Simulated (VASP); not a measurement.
# Si (Cmme) in VASP: notebook

Si is run at these levels: PBE; tasks: single point, relaxation of cell and atoms.

Everything below comes from runs of VASP 6.6.1. Logs are shortened: lines on timing, memory, paths and dates and some standing lists are left out, and cuts for length are marked.

## 1. The cell of the first run

The typed cell holds 4 atoms: a = 3.883 Å, b = 3.883 Å, c = 5.958 Å, α = 90.00°, β = 90.00°, γ = 116.85°.

## 2. Single point, PBE

The input, INCAR:

```
ALGO = Normal
EDIFF = 1E-6
ENCUT = 520
GGA = PE
ISIF = 2
ISMEAR = 0
LASPH = T
LCHARG = F
LREAL = F
LWAVE = F
NBANDS = 16
NELM = 80
PREC = Accurate
SIGMA = 0.1
```

The input, KPOINTS:

```
k-points
0
Gamma
  6 6 2
```

The input, POSCAR:

```
Si
1.0
    2.0331740327     -3.3080973848      0.0000000000
    2.0331740327      3.3080973848      0.0000000000
    0.0000000000      0.0000000000      5.9578621008
Si
4
Direct
    0.0778306971      0.9221693029      0.7497672422
    0.5778306971      0.4221693029      0.2502327578
    0.9221693029      0.0778306971      0.2502327578
    0.4221693029      0.5778306971      0.7497672422
```

Potentials or basis: VASP PAW PBE potentials, release 64 (Si).

On the command line:

```bash
cat potpaw_PBE.64/Si/POTCAR > POTCAR
mpirun -np 1 vasp_std > vasp.out
```

OUTCAR:

```text
EDIFF = 1E-6
   ENCUT = 520
   GGA = PE
   ISIF = 2
   ISMEAR = 0
   LASPH = T
   LREAL = F
   NELM = 80
   PREC = Accurate

 ion  position               nearest neighbor table
   1  0.078  0.922  0.750-   4 2.28   4 2.28   4 2.28
   2  0.578  0.422  0.250-   3 2.28   3 2.28   3 2.28
   3  0.922  0.078  0.250-   2 2.28   2 2.28   2 2.28
   4  0.422  0.578  0.750-   1 2.28   1 2.28   1 2.28

  LATTYP: Found a base centered orthorhombic cell.
 ALAT       =     4.0663480654
 B/A-ratio  =     1.6270606114
 C/A-ratio  =     1.4651628451

  Lattice vectors:

 A1 = (   2.0331740327,  -3.3080973848,   0.0000000000)
 A2 = (   2.0331740327,   3.3080973848,   0.0000000000)
 A3 = (   0.0000000000,   0.0000000000,   5.9578621008)

Analysis of symmetry for initial positions (statically):
=====================================================================
 Subroutine PRICEL returns:
 Original cell was already a primitive cell.

 Routine SETGRP: Setting up the symmetry group for a
 base centered orthorhombic supercell.

 Subroutine GETGRP returns: Found  8 space group operations
 (whereof  4 operations were pure point group operations)
 out of a pool of  8 trial point group operations.

The static configuration has the point symmetry C_2h.
 The point group associated with its full space group is D_2h.

Analysis of symmetry for dynamics (positions and initial velocities):
=====================================================================
 Subroutine PRICEL returns:
 Original cell was already a primitive cell.

 Routine SETGRP: Setting up the symmetry group for a
 base centered orthorhombic supercell.

 Subroutine GETGRP returns: Found  8 space group operations
 (whereof  4 operations were pure point group operations)
 out of a pool of  8 trial point group operations.

The dynamic configuration has the point symmetry C_2h.
 The point group associated with its full space group is D_2h.

 Subroutine INISYM returns: Found  8 space group operations
 (whereof  4 operations are pure point group operations),
 and found     1 'primitive' translations

----------------------------------------------------------------------------------------

                                     Primitive cell

  volume of cell :      80.1444

  direct lattice vectors                    reciprocal lattice vectors
     2.033174033 -3.308097385  0.000000000     0.245920906 -0.151144281  0.000000000
     2.033174033  3.308097385  0.000000000     0.245920906  0.151144281  0.000000000
     0.000000000  0.000000000  5.957862101     0.000000000  0.000000000  0.167845442

  length of vectors
     3.882950548  3.882950548  5.957862101     0.288654959  0.288654959  0.167845442

  position of ions in fractional coordinates (direct lattice)
     0.077830697  0.922169303  0.749767242
     0.577830697  0.422169303  0.250232758
     0.922169303  0.077830697  0.250232758
     0.422169303  0.577830697  0.749767242

  ion indices of the primitive-cell ions
   primitive index   ion index
                 1           1
                 2           2
                 3           3
                 4           4

----------------------------------------------------------------------------------------

 KPOINTS: k-points

Automatic generation of k-mesh.
 Grid dimensions read from file:
 generate k-points for:    6    6    2

 Generating k-lattice:

  Cartesian coordinates                     Fractional coordinates (reciprocal lattice)
     0.040986818 -0.025190713  0.000000000     0.166666667 -0.000000000  0.000000000
     0.040986818  0.025190713  0.000000000    -0.000000000  0.166666667  0.000000000
     0.000000000  0.000000000  0.083922721     0.000000000  0.000000000  0.500000000

  Length of vectors
     0.048109160  0.048109160  0.083922721

  Shift w.r.t. Gamma in fractional coordinates (k-lattice)
     0.000000000  0.000000000  0.000000000

 Subroutine IBZKPT returns following result:
 ===========================================

 Found     26 irreducible k-points:

 Following reciprocal coordinates:
            Coordinates               Weight
  0.000000  0.000000  0.000000      1.000000
  0.166667  0.000000  0.000000      4.000000
  0.333333  0.000000  0.000000      4.000000
  0.500000  0.000000  0.000000      2.000000
  0.166667  0.166667  0.000000      2.000000
  0.333333  0.166667  0.000000      4.000000
[... 16 lines left out ...]
  0.333333  0.333333  0.500000      2.000000
  0.500000  0.333333  0.500000      4.000000
 [... further k-points ...]
   k-points           NKPTS =     26   k-points in BZ     NKDIM =     26   number of bands    NBANDS=     16
   number of dos      NEDOS =    301   number of ions     NIONS =      4
   total plane-waves  NPLWV =  43200
   dimension x,y,z NGX =    30 NGY =   30 NGZ =   48
   dimension x,y,z NGXF=    60 NGYF=   60 NGZF=   96
   ions per type =               4
   NGX,Y,Z   is equivalent  to a cutoff of  12.84, 12.84, 13.39 a.u.
   NGXF,Y,Z  is equivalent  to a cutoff of  25.69, 25.69, 26.79 a.u.
 SYSTEM =  unknown system
   PREC   = accura    normal or accurate (medium, high low for compatibility)
   ISTART =      0    job   : 0-new  1-cont  2-samecut
   ICHARG =      2    charge: 1-file 2-atom 10-const
   ISPIN  =      1    spin polarized calculation?
   LNONCOLLINEAR =      F non collinear calculations
   LSORBIT =      F    spin-orbit coupling
   LASPH  =      T    aspherical Exc in radial PAW
   ENCUT  =  520.0 eV  38.22 Ry    6.18 a.u.   7.22  7.22 11.08*2*pi/ulx,y,z
   NELM   =     80;   NELMIN=  2; NELMDL= -5     # of ELM steps
   EDIFF  = 0.1E-05   stopping-criterion for ELM
   LREAL  =      F    real-space projection
   EDIFFG = 0.1E-04   stopping-criterion for IOM
   NSW    =      0    number of steps for IOM
   IBRION =     -1    ionic relax: 0-MD 1-quasi-New 2-CG
   NFREE  =      0    steps in history (QN), initial steepest desc. (CG)
   ISIF   =      2    stress and relaxation
   ISYM   =      2    0-nonsym 1-usesym 2-fastsym
   POTIM  = 0.5000    time-step for ionic-motion
   TEBEG  =    0.0;   TEEND  =   0.0 temperature during run
   PSTRESS=    0.0 pullay stress
   NELECT =      16.0000    total number of electrons
   NUPDOWN=      -1.0000    fix difference up-down
   EMIN   =  10.00;   EMAX   =-10.00  energy-range for DOS
   EFERMI =   0.00;   METHOD = LEGACY
   ISMEAR =     0;   SIGMA  =   0.10  broadening in eV -4-tet -1-fermi 0-gaus
   EFERMI_NEDOS =   21; number of points for ismear=-14 and -15
   IALGO  =     38    algorithm
   IMIX   =      4    mixing-type and parameters
     AMIX     =   0.40;   BMIX     =  1.00
     AMIX_MAG =   1.60;   BMIX_MAG =  1.00
  volume/ion in A,a.u.               =      20.04       135.21
  Fermi-wavevector in a.u.,A,eV,Ry     =   0.956806  1.808101 12.455821  0.915477
  Thomas-Fermi vector in A             =   2.085767
   LORBIT       =      0    0 simple, 1 ext, 2 COOP (PROOUT), +10 PAW based schemes
   GGA     = PE    functional components
   LHFCALC =     F    Hartree Fock is set to
   AEXX    =    0.0000 exact exchange contribution
   IVDW    =     0    specifies the selected vdW correction
   LEPSILON=     F    determine dielectric tensor
   LRPA    =     F    only Hartree local field effects (RPA)
 non-spin polarized calculation
 Gauss-broadening in eV      SIGMA  =   0.10
  energy-cutoff  :      520.00
  volume of cell :       80.14
 maximum number of plane-waves:      2192
 NGX is ok and might be reduce to    30
   NGX = 15   NGY = 15   NGZ = 23

 number of electron      16.0000001 magnetization

 Free energy of the ion-electron system (eV)
  ---------------------------------------------------
  ext. energy  EPLUGINS =         0.00000000
  ---------------------------------------------------
  free energy    TOTEN  =       -19.43780803 eV

  energy without entropy =      -19.43436026  energy(sigma->0) =      -19.43608415

 E-fermi :   6.2666     XC(G=0):  -9.5680

 val. band max:        6.1936533498   @ k =   0.3333   0.3333   0.0000
 cond. band min:       6.4690661290   @ k =   0.0000   0.0000   0.5000
 fundamental gap:      0.2754127792
 Fermi energy:         6.2666001698

 k-point     1 :       0.0000    0.0000    0.0000
  band No.  band energies     occupation
      1      -6.1728      2.00000
      2      -4.0362      2.00000
      3       0.5233      2.00000
      4       3.2977      2.00000
      5       4.4510      2.00000
      6       4.6908      2.00000
[... 8 lines left out ...]
     15       9.9440      0.00000
     16      11.8194      0.00000

 k-point     2 :       0.1667    0.0000    0.0000
  band No.  band energies     occupation
      1      -5.8613      2.00000
      2      -3.7546      2.00000
      3       0.8348      2.00000
      4       1.4645      2.00000
      5       3.0801      2.00000
      6       3.9756      2.00000
[... 8 lines left out ...]
     15      10.5286      0.00000
     16      11.5853      0.00000

 k-point     3 :       0.3333    0.0000    0.0000
  band No.  band energies     occupation
      1      -4.9440      2.00000
      2      -3.0379      2.00000
      3      -0.8414      2.00000
      4       0.8558      2.00000
      5       1.7632      2.00000
      6       3.3161      2.00000
[... 8 lines left out ...]
     15      12.7383      0.00000
     16      12.8725      0.00000

 k-point     4 :       0.5000    0.0000    0.0000
  band No.  band energies     occupation
      1      -3.5389      2.00000
      2      -3.5389      2.00000
      3      -0.9641      2.00000
      4      -0.9641      2.00000
      5       3.1210      2.00000
      6       3.1210      2.00000
[... 8 lines left out ...]
     15      13.1917      0.00000
     16      13.1917      0.00000
[... 324 lines left out ...]
 k-point    22 :      -0.1667    0.1667    0.5000
  band No.  band energies     occupation
      1      -5.0406      2.00000
      2      -5.0308      2.00000
      3       2.5872      2.00000
      4       2.5913      2.00000
      5       3.4254      2.00000
      6       3.4331      2.00000
[... 8 lines left out ...]
     15      11.6768      0.00000
     16      11.6780      0.00000

 k-point    23 :       0.3333    0.3333    0.5000
  band No.  band energies     occupation
      1      -2.2306      2.00000
      2      -2.2256      2.00000
      3      -2.2097      2.00000
      4      -2.1990      2.00000
      5       1.0323      2.00000
      6       1.0344      2.00000
[... 8 lines left out ...]
     15      11.8834      0.00000
     16      11.8917      0.00000

 k-point    24 :       0.5000    0.3333    0.5000
  band No.  band energies     occupation
      1      -3.2888      2.00000
      2      -3.2788      2.00000
      3      -0.9810      2.00000
      4      -0.9785      2.00000
      5       1.6224      2.00000
      6       1.6267      2.00000
[... 8 lines left out ...]
     15      12.2340      0.00000
     16      12.2392      0.00000

 [... further k-points ...]
[... 5 lines left out ...]
  --------------------------------------------------------------------------------------
  -------------------------------------------------------------------------------------
  Total        0.1779075      0.1615689      0.0316585      0.0000000      0.0000000      0.0000000
  in kB        3.5565710      3.2299452      0.6328900      0.0000000      0.0000000      0.0000000
  external PRESSURE =       2.4731354 kB  Pullay stress =       0.0000000 kB

 VOLUME and BASIS-vectors are now :
 -----------------------------------------------------------------------------
  energy-cutoff  :      520.00
  volume of cell :       80.14
      direct lattice vectors                 reciprocal lattice vectors
     2.033174033 -3.308097385  0.000000000     0.245920906 -0.151144281  0.000000000
     2.033174033  3.308097385  0.000000000     0.245920906  0.151144281  0.000000000
     0.000000000  0.000000000  5.957862101     0.000000000  0.000000000  0.167845442

 POSITION                                       TOTAL-FORCE (eV/Angst)
 -----------------------------------------------------------------------------------
      2.03317      2.79315      4.46701         0.000000      0.003574      0.001881
      2.03317     -0.51494      1.49085         0.000000      0.003574     -0.001881
      2.03317     -2.79315      1.49085         0.000000     -0.003574     -0.001881
      2.03317      0.51494      4.46701         0.000000     -0.003574      0.001881
 -----------------------------------------------------------------------------------
    total drift:                                0.000000     -0.000000      0.000000

  FREE ENERGIE OF THE ION-ELECTRON SYSTEM (eV)
  ---------------------------------------------------
  free  energy   TOTEN  =       -19.4378080342 eV

  energy  without entropy=      -19.4343602569  energy(sigma->0) =      -19.43608415
```

Run time: 14 s. Hardware: 1 thread of Intel Xeon 6975P-C (Granite Rapids), shared host; peak memory 0.18 GiB.

Results:

| Property | Result |
| --- | --- |
| Free energy | -19.4378 eV |
| Pressure | 0.2 GPa |
| Largest force | 0.004 eV/Å |
| Band gap on the k mesh | zero (band 8 reaches 7.19 eV, above the bottom of band 9 at 5.42 eV) |

Forces on the atoms (eV/Å):
```
Si   0.000  0.004  0.002
Si   0.000  0.004 -0.002
Si   0.000 -0.004 -0.002
Si   0.000 -0.004  0.002
```

Caveat: the k points lie up to 0.53 Å⁻¹ apart.

[end of part 1 of 2]
